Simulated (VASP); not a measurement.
# CdTe: structure and properties in VASP, part 2 of 4

Aim: relax CdTe, then compute properties on the relaxed cell. The start is a cell from a database of measured crystal structures.

VASP 6.6.1; r2SCAN; plane waves and PAW (Cd, Te).

So far, gap on the k-mesh (eV): step 2 (relaxing cell and atoms (r2SCAN)) 1.17. The relaxed cell has a = 6.545 Å (conventional setting).

The database entry behind the starting cell differs from later determinations by our own check (an axis about 1.1 % short against later determinations), so it need not match the best structure at ambient conditions.

## Step 4: Density, ELF and potential (r2SCAN)

A single point on the relaxed cell gives a clean self-consistent state, with density, ELF and potential written out.

The input, INCAR:

```
SYSTEM = CdTe
PREC = Accurate
ENCUT = 400
EDIFF = 1E-06
NELM = 100
ISMEAR = 0
SIGMA = 0.05
LREAL = .FALSE.
ALGO = Normal
METAGGA = R2SCAN
LASPH = .TRUE.
NBANDS = 15
LORBIT = 11
LWAVE = .FALSE.
LCHARG = .TRUE.
ISIF = 2
LELF = .TRUE.
LVHAR = .TRUE.
```

The input, POSCAR:

```
CdTe
1.0
    0.0000000000      3.2723304032      3.2723304032
    3.2723304032      0.0000000000      3.2723304032
    3.2723304032      3.2723304032      0.0000000000
Cd Te
1 1
Direct
    0.0000000000      0.0000000000      0.0000000000
    0.2500000000      0.2500000000      0.2500000000
```

The input, KPOINTS:

```
Automatic mesh
0
Gamma
6 6 6
0 0 0
```

PAW data sets: Cd and Te (PBE family, release 64).

Launch:

```sh
mpirun -np 2 vasp_std
```

Log:

```text
[banner, memory and clock lines left out]
running    2 mpi-ranks, on    1 nodes
 distrk:  each k-point on    2 cores,    1 groups
 distr:  one band on    1 cores,    2 groups

 POSCAR found type information on POSCAR CdTe
 POSCAR found :  2 types and       2 ions
 [... a notice as in an earlier step ...]

 LDA part: xc-table for (None), standard interpolation
|                                                                             |
|           W    W    AA    RRRRR   N    N  II  N    N   GGGG   !!!           |
|           W    W   A  A   R    R  NN   N  II  NN   N  G    G  !!!           |
|           W    W  A    A  R    R  N N  N  II  N N  N  G       !!!           |
|           W WW W  AAAAAA  RRRRR   N  N N  II  N  N N  G  GGG   !            |
|           WW  WW  A    A  R   R   N   NN  II  N   NN  G    G                |
|           W    W  A    A  R    R  N    N  II  N    N   GGGG   !!!           |
|                                                                             |
|     The number of bands has been changed from the values supplied in        |
|     The orbitals not found in the WAVECAR file will be initialized with     |
|     random numbers, which is usually adequate. For correlated               |
|     calculations, however, you should redo the groundstate calculation.     |
|     I found NBANDS = 15. Now, NBANDS = 16.                                  |
|                                                                             |

 POSCAR, INCAR and KPOINTS ok, starting setup
 FFT: planning ... GRIDC
 FFT: planning ... GRID_SOFT
 FFT: planning ... GRID
 WAVECAR not read
 entering main loop
       N       E                     dE             d eps       ncg     rms          rms(c)
DAV:   1     0.418026514056E+02    0.41803E+02   -0.75286E+03   528   0.816E+02
DAV:   2    -0.482128862040E+02   -0.90016E+02   -0.86464E+02   616   0.221E+02
DAV:   3    -0.511967332817E+02   -0.29838E+01   -0.29791E+01   632   0.422E+01
DAV:   4    -0.512198871681E+02   -0.23154E-01   -0.23153E-01   784   0.327E+00
DAV:   5    -0.512199432404E+02   -0.56072E-04   -0.56072E-04   656   0.136E-01    0.519E+00
DAV:   6    -0.466555268596E+02    0.45644E+01   -0.28664E+00   520   0.208E+01    0.669E+00
DAV:   7    -0.466255185997E+02    0.30008E-01   -0.11265E-01   640   0.351E+00    0.445E+00
DAV:   8    -0.466353079290E+02   -0.97893E-02   -0.81263E-02   616   0.293E+00    0.912E-01
DAV:   9    -0.466386803513E+02   -0.33724E-02   -0.67839E-03   672   0.620E-01    0.353E-01
DAV:  10    -0.466384226167E+02    0.25773E-03   -0.19934E-03   600   0.475E-01    0.624E-02
DAV:  11    -0.466384197787E+02    0.28380E-05   -0.10175E-04   696   0.131E-01    0.427E-02
DAV:  12    -0.466384335646E+02   -0.13786E-04   -0.59077E-05   568   0.948E-02    0.244E-02
DAV:  13    -0.466384291474E+02    0.44172E-05   -0.14529E-05   648   0.471E-02    0.755E-03
DAV:  14    -0.466384293546E+02   -0.20720E-06   -0.32774E-07   344   0.477E-03
   1 F= -.46638429E+02 E0= -.46638429E+02  d E =-.660278E-13
```

Wall time 15 s (2 MPI ranks of Intel Xeon 6975P-C (Granite Rapids), shared host); peak memory 0.28 GiB.

From OUTCAR (step 4):

```text
The static configuration has the point symmetry T_d .

 Found     16 irreducible k-points:

   k-points           NKPTS =     16   k-points in BZ     NKDIM =     16   number of bands    NBANDS=     16

   NELECT =      18.0000    total number of electrons

 E-fermi :   2.0763

 k-point     1 :       0.0000    0.0000    0.0000
  band No.  band energies     occupation
    ...
      5      -6.3625      2.00000
      6      -6.3625      2.00000
      7       1.8391      2.00000
      8       1.8391      2.00000
      9       1.8391      2.00000
     10       3.0136      0.00000
     11       6.8871      0.00000
     12       6.8871      0.00000
     13       6.8871      0.00000
     14       9.7157      0.00000
    ...

 k-point     2 :       0.1667    0.0000    0.0000
  band No.  band energies     occupation
    ...
      5      -6.3636      2.00000
      6      -6.3636      2.00000
      7       0.1951      2.00000
      8       1.6219      2.00000
      9       1.6219      2.00000
     10       4.0481      0.00000
     11       6.9522      0.00000
     12       7.2200      0.00000
     13       7.2201      0.00000
     14      10.7301      0.00000
    ...

  Total        0.0151021      0.0151021      0.0151021      0.0000000     -0.0000000     -0.0000000
  in kB        0.3452603      0.3452603      0.3452603      0.0000000     -0.0000000     -0.0000000
  external PRESSURE =       0.3452603 kB  Pullay stress =       0.0000000 kB

 POSITION                                       TOTAL-FORCE (eV/Angst)
 -----------------------------------------------------------------------------------
      0.00000      0.00000      0.00000         0.000000     -0.000000      0.000000
      1.63617      1.63617      1.63617        -0.000000      0.000000     -0.000000
 -----------------------------------------------------------------------------------
    total drift:                               -0.000007     -0.000007     -0.000007

  FREE ENERGIE OF THE ION-ELECTRON SYSTEM (eV)
  ---------------------------------------------------
  free  energy   TOTEN  =       -46.6384293546 eV

  energy  without entropy=      -46.6384293546  energy(sigma->0) =      -46.63842935

[... 8 parts as in an earlier step ...]

[... 5 further parts left out ...]
```

This step gave:

```
SCF cycles   : 14
bands        : 16
Fermi energy : 2.076 eV
pressure     : 0.03453 GPa
```

Valence electrons inside each PAW sphere by angular momentum. Sphere charges, by row:

```
atom  s (e)  p (e)  d (e)  tot (e)
 Cd1  0.445  0.297  9.545    10.29
 Te2  1.351  2.098  0.019    3.468
```

ELF in the ac plane of a cell with a along [110], b along [-110] and c along [001] of the cube at fractional y = 0.000, with atoms of Cd and Te within 0.2 Å of it. It is the smooth field of the valence electrons, not physical close to the nuclei.

Values, 10 rows by 16 columns, each cell a mean:
```
0.09 0.21 0.45 0.76 0.78 0.59 0.23 0.12 0.09 0.21 0.45 0.76 0.78 0.59 0.23 0.12
0.21 0.36 0.81 0.80 0.76 0.85 0.50 0.21 0.21 0.36 0.81 0.80 0.76 0.85 0.50 0.21
0.15 0.58 0.83 0.66 0.57 0.82 0.71 0.23 0.15 0.58 0.83 0.66 0.57 0.82 0.71 0.23
0.07 0.44 0.77 0.81 0.80 0.80 0.57 0.13 0.07 0.44 0.77 0.81 0.80 0.80 0.57 0.13
0.01 0.14 0.47 0.68 0.70 0.55 0.22 0.03 0.01 0.14 0.47 0.68 0.70 0.55 0.22 0.03
0.01 0.02 0.07 0.18 0.20 0.10 0.02 0.01 0.01 0.02 0.07 0.18 0.20 0.10 0.02 0.01
0.04 0.03 0.01 0.01 0.02 0.01 0.02 0.04 0.04 0.03 0.01 0.01 0.02 0.01 0.02 0.04
0.12 0.10 0.04 0.01 0.01 0.03 0.08 0.12 0.12 0.10 0.04 0.01 0.01 0.03 0.08 0.12
0.22 0.21 0.11 0.04 0.04 0.09 0.18 0.23 0.22 0.21 0.11 0.04 0.04 0.09 0.18 0.23
0.05 0.23 0.19 0.30 0.33 0.21 0.23 0.09 0.05 0.23 0.19 0.30 0.33 0.21 0.23 0.09
```
Columns run along a (9.3 Å), rows up along c (6.5 Å), edges of the conventional cell, whose origin can differ from the input's. Atoms in or near the plane, at fractional coordinates: Cd at (0.50, 0.00), Cd at (0.00, 0.00), Te at (0.75, 0.75), Te at (0.25, 0.75).

Valence density in the ac plane of a cell with a along [110], b along [-110] and c along [001] of the cube at fractional y = 0.000, with atoms of Cd and Te within 0.2 Å of it. It is the smooth field of the valence electrons, not physical close to the nuclei.

Ten steps, logarithmic in the rise over the least value, from '_' (-0.4 e/Å³) to '@' (8.7 e/Å³), each cell a mean:
```
@@%%**==============++##@@@@%%**==============++##@@
##**++======++++======**####**++======++++======**##
++======++++==++++++====++++======++++==++++++====++
========++==::--++++==============++==::--++++======
----====++==__::==++====------====++==__::==++====--
----====++======++====--------====++======++====----
------====++++++======----------====++++++======----
--------============--------------============------
----------========------------------========--------
----------------------------------------------------
----------------------------------------------------
----------------------------------------------------
----------------------------------------------------
----------------------------------------------------
======----------------==========----------------====
**++====------------==++****++====------------==++**
%%##++==----------====**%%%%##++==----------====**%%
@@%%**====------====++##@@@@%%**====------====++##@@
```
Columns run along a (9.3 Å), rows up along c (6.5 Å), edges of the conventional cell, whose origin can differ from the input's. Atoms in or near the plane, at fractional coordinates: Cd at (0.50, 0.00), Cd at (0.00, 0.00), Te at (0.75, 0.75), Te at (0.25, 0.75).

Electrostatic potential energy in the ac plane of a cell with a along [110], b along [-110] and c along [001] of the cube at fractional y = 0.000, with atoms of Cd and Te within 0.2 Å of it. With pseudopotentials it is smooth inside the atoms' cores, unlike the true potential.

Ten even steps from '0' (-83 eV) to '9' (5 eV), each cell a mean:
```
77899999998877789999999887
88899877898888889987789888
88997422689988899742268998
99985000279999998500027999
99984000179999998400017999
99996100389999999610038999
99998645799999999864579999
99999988999999999998899999
99999999999999999999999999
99999999999999999999999999
99999999999999999999999999
99999999999999999999999999
99999999999999999999999999
99999999999999999999999999
99999999999999999999999999
88999999999888899999999988
78899999998877889999999887
77899999998877789999999887
```
Columns run along a (9.3 Å; values clipped at the 3rd and 97th percentile), rows up along c (6.5 Å), edges of the conventional cell, whose origin can differ from the input's. Atoms in or near the plane, at fractional coordinates: Cd at (0.50, 0.00), Cd at (0.00, 0.00), Te at (0.75, 0.75), Te at (0.25, 0.75).

In this run the pressure is 0.03 GPa, small enough to go on.

## Step 5: Bands along the symmetry lines (r2SCAN)

The mesh alone shows little of the dispersion and can miss band extrema, so KPOINTS_OPT adds a path through the symmetry points after the self-consistent cycle.

The input, INCAR:

```
SYSTEM = CdTe
PREC = Accurate
ENCUT = 400
EDIFF = 1E-06
NELM = 100
ISMEAR = 0
SIGMA = 0.05
LREAL = .FALSE.
ALGO = Normal
METAGGA = R2SCAN
LASPH = .TRUE.
NBANDS = 21
LORBIT = 11
LWAVE = .FALSE.
LCHARG = .FALSE.
KPAR = 2
```

POSCAR is that of step 4.

KPOINTS is that of step 4.

The input, KPOINTS_OPT:

```
Line mode
16
Line-mode
Reciprocal
  0.00000000   0.00000000   0.00000000 GAMMA
  0.50000000   0.00000000   0.50000000 X

  0.50000000   0.00000000   0.50000000 X
  0.50000000   0.25000000   0.75000000 W

  0.50000000   0.25000000   0.75000000 W
  0.37500000   0.37500000   0.75000000 K

  0.37500000   0.37500000   0.75000000 K
  0.00000000   0.00000000   0.00000000 GAMMA

  0.00000000   0.00000000   0.00000000 GAMMA
  0.50000000   0.50000000   0.50000000 L

  0.50000000   0.50000000   0.50000000 L
  0.62500000   0.25000000   0.62500000 U

  0.62500000   0.25000000   0.62500000 U
  0.50000000   0.25000000   0.75000000 W

  0.50000000   0.25000000   0.75000000 W
  0.50000000   0.50000000   0.50000000 L

  0.50000000   0.50000000   0.50000000 L
  0.37500000   0.37500000   0.75000000 K

  0.62500000   0.25000000   0.62500000 U
  0.50000000   0.00000000   0.50000000 X
```

Launch:

```sh
mpirun -np 2 vasp_std
```

Log:

```text
[... set-up lines as in an earlier step ...]
 entering main loop
       N       E                     dE             d eps       ncg     rms          rms(c)
DAV:   1     0.471359219734E+02    0.47136E+02   -0.70407E+03   680   0.608E+02
DAV:   2    -0.475902477000E+02   -0.94726E+02   -0.89806E+02   780   0.183E+02
DAV:   3    -0.511913684753E+02   -0.36011E+01   -0.35868E+01   805   0.365E+01
DAV:   4    -0.512197556480E+02   -0.28387E-01   -0.28385E-01   842   0.297E+00
DAV:   5    -0.512199397165E+02   -0.18407E-03   -0.18407E-03   807   0.194E-01    0.519E+00
DAV:   6    -0.466558814142E+02    0.45641E+01   -0.24961E+00   672   0.158E+01    0.669E+00
DAV:   7    -0.466256719358E+02    0.30209E-01   -0.10592E-01   762   0.272E+00    0.444E+00
DAV:   8    -0.466353378129E+02   -0.96659E-02   -0.73554E-02   712   0.221E+00    0.879E-01
DAV:   9    -0.466386738075E+02   -0.33360E-02   -0.62494E-03   790   0.477E-01    0.348E-01
DAV:  10    -0.466384325929E+02    0.24121E-03   -0.16213E-03   727   0.346E-01    0.665E-02
DAV:  11    -0.466384222434E+02    0.10349E-04   -0.79598E-05   762   0.933E-02    0.476E-02
DAV:  12    -0.466384299855E+02   -0.77421E-05   -0.36679E-05   755   0.606E-02    0.244E-02
DAV:  13    -0.466384292321E+02    0.75345E-06   -0.96151E-06   712   0.218E-02
   1 F= -.46638429E+02 E0= -.46638429E+02  d E =-.482044E-12
 Start KPOINTS_OPT (optional k-point list driver)
k-point batch [1-16\160]
       N       E                     dE             ncg
DAV:   1     0.305099826448E+03   -0.32660E+04      680
DAV:   2    -0.122789257925E+04   -0.15330E+04      787
DAV:   3    -0.128702847105E+04   -0.59136E+02      787
DAV:   4    -0.128747862711E+04   -0.45016E+00      838
DAV:   5    -0.128748420617E+04   -0.55791E-02      849
DAV:   6    -0.128748435730E+04   -0.15113E-03      773
DAV:   7    -0.128748436220E+04   -0.48933E-05      780
DAV:   8    -0.128748436235E+04   -0.14835E-06      568
[...]
k-point batch [145-160\160]
       N       E                     dE             ncg
DAV:   1     0.117308139011E+03   -0.77842E+04      696
DAV:   2    -0.132515910804E+04   -0.14425E+04      776
DAV:   3    -0.137796382371E+04   -0.52805E+02      859
DAV:   4    -0.137839305530E+04   -0.42923E+00      866
DAV:   5    -0.137839560367E+04   -0.25484E-02      810
DAV:   6    -0.137839566702E+04   -0.63355E-04      802
DAV:   7    -0.137839566894E+04   -0.19146E-05      746
DAV:   8    -0.137839566900E+04   -0.65245E-07      548
```

It took 81 s on 2 MPI ranks; peak memory 0.33 GiB.

Parts of OUTCAR (step 5):

```text
   k-points           NKPTS =     16   k-points in BZ     NKDIM =     16   number of bands    NBANDS=     21

   NELECT =      18.0000    total number of electrons

 E-fermi :   2.0655

 k-point     1 :       0.0000    0.0000    0.0000
  band No.  band energies     occupation
    ...
      5      -6.3623      2.00000
      6      -6.3623      2.00000
      7       1.8390      2.00000
      8       1.8390      2.00000
      9       1.8390      2.00000
     10       3.0136      0.00000
     11       6.8872      0.00000
     12       6.8872      0.00000
     13       6.8872      0.00000
     14       9.7157      0.00000
    ...

  Total        0.0150806      0.0150806      0.0150806      0.0000000      0.0000000      0.0000000
  in kB        0.3447677      0.3447677      0.3447677      0.0000000      0.0000000      0.0000000
  external PRESSURE =       0.3447677 kB  Pullay stress =       0.0000000 kB

  FREE ENERGIE OF THE ION-ELECTRON SYSTEM (eV)
  ---------------------------------------------------
  free  energy   TOTEN  =       -46.6384292321 eV

  energy  without entropy=      -46.6384292321  energy(sigma->0) =      -46.63842923

[... 8 parts as in an earlier step ...]

[... 9 further parts left out ...]
```

Spin-orbit coupling is off here; with elements this heavy it splits and shifts levels by tenths of an eV or more.

Numbers from this step:

```yaml
scf_cycles: 13
bands: 21
fermi_energy: 2.066 eV
pressure: 0.03448 GPa
least_gap_on_mesh_and_path: 1.175 eV
least_direct_gap_on_mesh_and_path: 1.175 eV
```

The electronic bands at the labelled points (eV, zero at the valence-band top; v1 is the highest filled band, c1 the lowest empty one):

```
          point     v4     v3     v2     v1    c1    c2    c3    c4
              Γ  -8.20   0.00   0.00   0.00  1.17  5.05  5.05  5.05
0.53 of the way  -8.14  -2.75  -1.14  -1.14  3.25  3.68  7.12  7.12
              X  -7.71  -4.21  -1.81  -1.81  2.94  2.99  9.29  9.66
0.47 of the way  -7.68  -4.15  -2.02  -1.96  3.55  3.55  8.08  8.08
              W  -7.63  -4.08  -2.27  -2.12  4.57  4.95  6.05  6.70
0.47 of the way  -7.65  -4.09  -2.41  -1.81  3.88  4.85  6.72  7.20
              K  -7.67  -4.10  -2.49  -1.50  3.23  4.83  7.77  7.92
0.47 of the way  -8.10  -3.09  -1.57  -0.49  3.27  5.39  5.75  5.85
              Γ  -8.20   0.00   0.00   0.00  1.17  5.05  5.05  5.05
0.47 of the way  -8.20  -2.45  -0.37  -0.37  2.36  5.55  5.55  5.57
              L  -7.85  -4.33  -0.75  -0.75  2.20  5.60  5.60  7.39
0.47 of the way  -7.79  -4.19  -1.75  -1.02  3.17  5.12  6.31  7.33
              U  -7.67  -4.10  -2.49  -1.50  3.23  4.83  7.77  7.92
0.47 of the way  -7.66  -4.09  -2.43  -1.75  3.74  4.85  6.87  7.31
              W  -7.63  -4.08  -2.27  -2.12  4.57  4.95  6.05  6.70
0.53 of the way  -7.77  -4.15  -1.91  -1.17  3.47  4.97  6.36  7.51
              L  -7.85  -4.33  -0.75  -0.75  2.20  5.60  5.60  7.39
0.53 of the way  -7.77  -4.16  -1.93  -1.09  3.29  5.14  6.51  7.22
              K  -7.67  -4.10  -2.49  -1.50  3.23  4.83  7.77  7.92
      jump to U  -7.67  -4.10  -2.49  -1.50  3.23  4.83  7.77  7.92
0.47 of the way  -7.69  -4.17  -2.12  -1.72  3.05  3.64  8.47  8.90
              X  -7.71  -4.21  -1.81  -1.81  2.94  2.99  9.29  9.66
```

Of the projections kept (Cd, Te), the largest for each band there; the rest of the weight can lie on other orbitals:

```
point       v4       v3       v2       v1       c1       c2       c3       c4
    Γ  Cd 1.00  Te 0.83  Te 0.83  Te 0.83  Cd 0.57  Cd 0.70  Cd 0.70  Cd 0.70
    X  Cd 0.88  Cd 0.53  Te 0.80  Te 0.80  Cd 0.59  Cd 0.62  Te 0.80  Te 0.52
    W  Cd 0.88  Cd 0.52  Te 0.77  Te 0.79  Te 0.54  Te 0.73  Cd 0.62  Cd 0.50
    K  Cd 0.88  Cd 0.52  Te 0.78  Te 0.80  Cd 0.61  Te 0.60  Te 0.62  Te 0.56
    Γ  Cd 1.00  Te 0.83  Te 0.83  Te 0.83  Cd 0.57  Cd 0.70  Cd 0.70  Cd 0.70
    L  Cd 0.92  Te 0.57  Te 0.81  Te 0.81  Cd 0.64  Cd 0.60  Cd 0.60  Te 0.75
```

The electronic bands as a text plot (rows in eV, shown from -8.0 to 7.2 only):

```
    6.9 |    +      ++++  ++           ++    +  +++         +
    6.2 |   +        ++    ++               +    ++++++   ++
    5.6 | ++              +++++++   ++++++++           +++
    5.0 |+           +++++    +++++++       +++++++++++   ++++
    4.3 | ++        +++                          ++++         +
    3.7 |   +++    +   +  +++                   +    +         +
    3.1 |   +++++++     ++   ++             ++++      +   +++++++
    2.4 |  +                   +     +++++++           +++
    1.8 | +                     +  ++
    1.2 |+                       ++
    0.5 |
   -0.1 |***                  ********
   -0.7 | * *              ******  *  *******         *****
   -1.4 |  * ***        ***  *      *      * ***    ****  *****
   -2.0 |   *   ********   **  *     *      **  **** *     *   **
   -2.6 |    *         ****   *       *       **** **       ***
   -3.3 |     *              *         *
   -3.9 |      ** ***********           *   **********     *****
   -4.5 |        *                       ***          *****     *
   -5.2 |
   -5.8 |
   -6.4 |
   -7.1 |
   -7.7 |      **************           *************************
         Γ       X    W  K        Γ      L     U  W     L   K|U X
```

The path finds the gap of the mesh within 0.02 eV, so the mesh comes close to both band edges.

[end of part 2 of 4]

[Lines on the potential files, build, host, timing and source positions are cut from VASP's logs without a mark.]

[Logs are printed without paths, hosts, clocks, repeated set-up lines and the standing remarks that a program may print on its own settings, such as how far it seeks lower states.]

[Hosts, paths, dates, database ids (printed as entryN), source tags and the programs' standing remarks are cut or masked in the printed files.]

[A measured line is paired with the nearest computed mode of its activity, which favours agreement.]

[In band tables of VASP the shares of atoms and orbitals are scaled to a sum of 1 inside the atoms' spheres.]
